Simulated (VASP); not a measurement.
# Tc3Mo (Pm-3m) in VASP: notebook

Tc3Mo is run at these levels: PBEsol; tasks: single point, relaxation of volume and atoms at fixed shape.

Program: VASP 6.6.1. These are calculated values, not measurements. Logs are shortened: lines on timing, memory, paths and dates and some standing lists are left out, and cuts for length are marked.

**1. The cell of the first run**

It takes space group Pm-3m (No. 221, cubic). Conventional cell: a = 3.861 Å, b = 3.861 Å, c = 3.861 Å, α = 90.00°, β = 90.00°, γ = 90.00°. Tc (site symmetry 4/mmm) has 8 Tc at 2.73 Å and 4 Mo at 2.73 Å within 3.6 Å. Within 3.6 Å of Mo (site symmetry m-3m) lie 12 Tc at 2.73 Å.

**2. Single point, PBEsol**

Input file INCAR:

```
ALGO = Normal ; EDIFF = 1E-6
ENCUT = 500 ; GGA = PS
GGA_COMPAT = False ; ISIF = 2
ISMEAR = 1 ; LASPH = True
LCHARG = False ; LREAL = False
LWAVE = False ; NBANDS = 34
NELM = 120 ; PREC = Accurate
SIGMA = 0.1
```

Input file KPOINTS:

```
k-points
0
Gamma
  6 6 6
```

Input file POSCAR:

```
Tc3Mo
1.0
    3.8607239225      0.0000000000      0.0000000000
    0.0000000000      3.8607239225      0.0000000000
    0.0000000000      0.0000000000      3.8607239225
Tc Mo
3 1
Direct
    0.0000000000      0.5000000000      0.5000000000
    0.5000000000      0.0000000000      0.5000000000
    0.5000000000      0.5000000000      0.0000000000
    0.0000000000      0.0000000000      0.0000000000
```

Potentials or basis: VASP PAW PBE potentials, release 64 (Tc_pv, Mo_sv).

Run with:

```
$ cat potpaw_PBE.64/Tc_pv/POTCAR potpaw_PBE.64/Mo_sv/POTCAR > POTCAR
$ mpirun -np 1 vasp_std > vasp.out
```

OUTCAR:

```text
EDIFF = 1E-6
   ENCUT = 500
   GGA = PS
   ISIF = 2
   ISMEAR = 1
   LASPH = True
   LREAL = False
   NELM = 120
   PREC = Accurate

 ion  position               nearest neighbor table
   1  0.000  0.500  0.500-   2 2.73   3 2.73   4 2.73   3 2.73   4 2.73   2 2.73   4 2.73   4 2.73
                             2 2.73   3 2.73   3 2.73   2 2.73
   2  0.500  0.000  0.500-   1 2.73   3 2.73   4 2.73   3 2.73   4 2.73   1 2.73   3 2.73   3 2.73
                             1 2.73   4 2.73   4 2.73   1 2.73
   3  0.500  0.500  0.000-   1 2.73   2 2.73   4 2.73   1 2.73   2 2.73   2 2.73   4 2.73   2 2.73
                             1 2.73   4 2.73   1 2.73   4 2.73
   4  0.000  0.000  0.000-   1 2.73   2 2.73   3 2.73   1 2.73   2 2.73   1 2.73   3 2.73   1 2.73
                             2 2.73   3 2.73   2 2.73   3 2.73

  LATTYP: Found a simple cubic cell.
 ALAT       =     3.8607239225

  Lattice vectors:

 A1 = (   3.8607239225,   0.0000000000,   0.0000000000)
 A2 = (   0.0000000000,   3.8607239225,   0.0000000000)
 A3 = (   0.0000000000,   0.0000000000,   3.8607239225)

Analysis of symmetry for initial positions (statically):
=====================================================================
 Subroutine PRICEL returns:
 Original cell was already a primitive cell.

 Routine SETGRP: Setting up the symmetry group for a
 simple cubic supercell.

 Subroutine GETGRP returns: Found 48 space group operations
 (whereof 48 operations were pure point group operations)
 out of a pool of 48 trial point group operations.

The static configuration has the point symmetry O_h .

Analysis of symmetry for dynamics (positions and initial velocities):
=====================================================================
 Subroutine PRICEL returns:
 Original cell was already a primitive cell.

 Routine SETGRP: Setting up the symmetry group for a
 simple cubic supercell.

 Subroutine GETGRP returns: Found 48 space group operations
 (whereof 48 operations were pure point group operations)
 out of a pool of 48 trial point group operations.

The dynamic configuration has the point symmetry O_h .

 Subroutine INISYM returns: Found 48 space group operations
 (whereof 48 operations are pure point group operations),
 and found     1 'primitive' translations

----------------------------------------------------------------------------------------

                                     Primitive cell

  volume of cell :      57.5448

  direct lattice vectors                    reciprocal lattice vectors
     3.860723923  0.000000000  0.000000000     0.259018780  0.000000000  0.000000000
     0.000000000  3.860723923  0.000000000     0.000000000  0.259018780  0.000000000
     0.000000000  0.000000000  3.860723923     0.000000000  0.000000000  0.259018780

  length of vectors
     3.860723923  3.860723923  3.860723923     0.259018780  0.259018780  0.259018780

  position of ions in fractional coordinates (direct lattice)
     0.000000000  0.500000000  0.500000000
     0.500000000  0.000000000  0.500000000
     0.500000000  0.500000000  0.000000000
     0.000000000  0.000000000  0.000000000

  ion indices of the primitive-cell ions
   primitive index   ion index
                 1           1
                 2           2
                 3           3
                 4           4

----------------------------------------------------------------------------------------

 KPOINTS: k-points

Automatic generation of k-mesh.
 Grid dimensions read from file:
 generate k-points for:    6    6    6

 Generating k-lattice:

  Cartesian coordinates                     Fractional coordinates (reciprocal lattice)
     0.043169797  0.000000000  0.000000000     0.166666667  0.000000000  0.000000000
     0.000000000  0.043169797  0.000000000     0.000000000  0.166666667  0.000000000
     0.000000000  0.000000000  0.043169797     0.000000000  0.000000000  0.166666667

  Length of vectors
     0.043169797  0.043169797  0.043169797

  Shift w.r.t. Gamma in fractional coordinates (k-lattice)
     0.000000000  0.000000000  0.000000000

 Subroutine IBZKPT returns following result:
 ===========================================

 Found     20 irreducible k-points:

 Following reciprocal coordinates:
            Coordinates               Weight
  0.000000  0.000000  0.000000      1.000000
  0.166667  0.000000  0.000000      6.000000
  0.333333  0.000000  0.000000      6.000000
  0.500000  0.000000  0.000000      3.000000
  0.166667  0.166667  0.000000     12.000000
  0.333333  0.166667  0.000000     24.000000
[... 12 lines left out ...]
  0.500000  0.500000  0.333333      6.000000
  0.500000  0.500000  0.500000      1.000000
   k-points           NKPTS =     20   k-points in BZ     NKDIM =     20   number of bands    NBANDS=     34
   number of dos      NEDOS =    301   number of ions     NIONS =      4
   total plane-waves  NPLWV =  21952
   dimension x,y,z NGX =    28 NGY =   28 NGZ =   28
   dimension x,y,z NGXF=    56 NGYF=   56 NGZF=   56
   ions per type =               3   1
   NGX,Y,Z   is equivalent  to a cutoff of  12.06, 12.06, 12.06 a.u.
   NGXF,Y,Z  is equivalent  to a cutoff of  24.11, 24.11, 24.11 a.u.
 SYSTEM =  unknown system
   PREC   = accura    normal or accurate (medium, high low for compatibility)
   ISTART =      0    job   : 0-new  1-cont  2-samecut
   ICHARG =      2    charge: 1-file 2-atom 10-const
   ISPIN  =      1    spin polarized calculation?
   LNONCOLLINEAR =      F non collinear calculations
   LSORBIT =      F    spin-orbit coupling
   LASPH  =      T    aspherical Exc in radial PAW
   ENCUT  =  500.0 eV  36.75 Ry    6.06 a.u.   7.04  7.04  7.04*2*pi/ulx,y,z
   NELM   =    120;   NELMIN=  2; NELMDL= -5     # of ELM steps
   EDIFF  = 0.1E-05   stopping-criterion for ELM
   LREAL  =      F    real-space projection
   EDIFFG = 0.1E-04   stopping-criterion for IOM
   NSW    =      0    number of steps for IOM
   IBRION =     -1    ionic relax: 0-MD 1-quasi-New 2-CG
   NFREE  =      0    steps in history (QN), initial steepest desc. (CG)
   ISIF   =      2    stress and relaxation
   ISYM   =      2    0-nonsym 1-usesym 2-fastsym
   POTIM  = 0.5000    time-step for ionic-motion
   TEBEG  =    0.0;   TEEND  =   0.0 temperature during run
   PSTRESS=    0.0 pullay stress
   NELECT =      53.0000    total number of electrons
   NUPDOWN=      -1.0000    fix difference up-down
   EMIN   =  10.00;   EMAX   =-10.00  energy-range for DOS
   EFERMI =   0.00;   METHOD = LEGACY
   ISMEAR =     1;   SIGMA  =   0.10  broadening in eV -4-tet -1-fermi 0-gaus
   EFERMI_NEDOS =   21; number of points for ismear=-14 and -15
   IALGO  =     38    algorithm
   IMIX   =      4    mixing-type and parameters
     AMIX     =   0.40;   BMIX     =  1.00
     AMIX_MAG =   1.60;   BMIX_MAG =  1.00
  volume/ion in A,a.u.               =      14.39        97.08
  Fermi-wavevector in a.u.,A,eV,Ry     =   1.592813  3.009980 34.518692  2.537052
  Thomas-Fermi vector in A             =   2.691140
   LORBIT       =      0    0 simple, 1 ext, 2 COOP (PROOUT), +10 PAW based schemes
   GGA     = PS    functional components
   LHFCALC =     F    Hartree Fock is set to
   AEXX    =    0.0000 exact exchange contribution
   IVDW    =     0    specifies the selected vdW correction
   LEPSILON=     F    determine dielectric tensor
   LRPA    =     F    only Hartree local field effects (RPA)
 non-spin polarized calculation
 Methfessel and Paxton  Order N= 1 SIGMA  =   0.10
  energy-cutoff  :      500.00
  volume of cell :       57.54
 maximum number of plane-waves:      1492
   NGX = 15   NGY = 15   NGZ = 15

 number of electron      52.9999987 magnetization

 Free energy of the ion-electron system (eV)
  ---------------------------------------------------
  ext. energy  EPLUGINS =         0.00000000
  ---------------------------------------------------
  free energy    TOTEN  =       -45.11347583 eV

  energy without entropy =      -45.11573283  energy(sigma->0) =      -45.11422816

 E-fermi :  12.8557     XC(G=0): -13.9309

 val. band max:       12.8126090778   @ k =   0.5000   0.3333   0.0000
 cond. band min:      12.8582555885   @ k =   0.1667   0.1667   0.1667
 fundamental gap:      0.0456465107
 Fermi energy:        12.8557440568

 k-point     1 :       0.0000    0.0000    0.0000
  band No.  band energies     occupation
      1     -47.8255      2.00000
      2     -26.3875      2.00000
      3     -26.3875      2.00000
      4     -26.3875      2.00000
      5     -25.8124      2.00000
      6     -25.8124      2.00000
[... 26 lines left out ...]
     33      16.8521      0.00000
     34      16.8521      0.00000

 k-point     2 :       0.1667    0.0000    0.0000
  band No.  band energies     occupation
      1     -47.8257      2.00000
      2     -26.3513      2.00000
      3     -26.3513      2.00000
      4     -26.3297      2.00000
      5     -25.8251      2.00000
      6     -25.8251      2.00000
[... 26 lines left out ...]
     33      16.1201      0.00000
     34      16.3584      0.00000

 k-point     3 :       0.3333    0.0000    0.0000
  band No.  band energies     occupation
      1     -47.8260      2.00000
      2     -26.2616      2.00000
      3     -26.2616      2.00000
      4     -26.1718      2.00000
      5     -25.8730      2.00000
      6     -25.8730      2.00000
[... 26 lines left out ...]
     33      15.5829      0.00000
     34      16.3615      0.00000
[... 556 lines left out ...]
 k-point    19 :       0.5000    0.5000    0.3333
  band No.  band energies     occupation
      1     -47.8237      2.00000
      2     -26.5846      2.00000
      3     -26.3292      2.00000
      4     -26.2898      2.00000
      5     -26.2898      2.00000
      6     -25.6087      2.00000
[... 26 lines left out ...]
     33      15.8797      0.00000
     34      16.9127      0.00000

 k-point    20 :       0.5000    0.5000    0.5000
  band No.  band energies     occupation
      1     -47.8232      2.00000
      2     -26.6475      2.00000
      3     -26.3478      2.00000
      4     -26.3478      2.00000
      5     -26.3478      2.00000
      6     -25.5422      2.00000
[... 26 lines left out ...]
     33      16.3662      0.00000
     34      16.3699      0.00000

------------------------ aborting loop because EDIFF is reached ----------------------------------------

  FORCE on cell =-STRESS in cart. coord.  units (eV):
  Direction    XX          YY          ZZ          XY          YZ          ZX
  --------------------------------------------------------------------------------------
  -------------------------------------------------------------------------------------
  Total       -0.1081085     -0.1081085     -0.1081085     -0.0000000      0.0000000      0.0000000
  in kB       -3.0099846     -3.0099846     -3.0099846     -0.0000000      0.0000000      0.0000000
  external PRESSURE =      -3.0099846 kB  Pullay stress =       0.0000000 kB

 VOLUME and BASIS-vectors are now :
 -----------------------------------------------------------------------------
  energy-cutoff  :      500.00
  volume of cell :       57.54
      direct lattice vectors                 reciprocal lattice vectors
     3.860723923  0.000000000  0.000000000     0.259018780  0.000000000  0.000000000
     0.000000000  3.860723923  0.000000000     0.000000000  0.259018780  0.000000000
     0.000000000  0.000000000  3.860723923     0.000000000  0.000000000  0.259018780

 POSITION                                       TOTAL-FORCE (eV/Angst)
 -----------------------------------------------------------------------------------
      0.00000      1.93036      1.93036         0.000000      0.000000      0.000000
      1.93036      0.00000      1.93036         0.000000      0.000000      0.000000
      1.93036      1.93036      0.00000         0.000000      0.000000      0.000000
      0.00000      0.00000      0.00000         0.000000      0.000000      0.000000
 -----------------------------------------------------------------------------------
    total drift:                                0.000000      0.000000      0.000000

  FREE ENERGIE OF THE ION-ELECTRON SYSTEM (eV)
  ---------------------------------------------------
  free  energy   TOTEN  =       -45.1134758300 eV

  energy  without entropy=      -45.1157328315  energy(sigma->0) =      -45.11422816
```

Wall time 31 s (1 thread of Intel Xeon 8481C, shared host); peak memory 0.17 GiB.

Results:

- Free energy: -45.1135 eV
- Pressure: -0.3 GPa
- Band gap on the k mesh: zero (an odd number of electrons rules out a gap without spin polarisation)

Caveat: the PAW data sets were made with another functional, which shifts forces and pressure a little.

(Part 1 of 2 ends here.)

The gap in the log of VASP goes by the Fermi energy; the results here count the filled bands.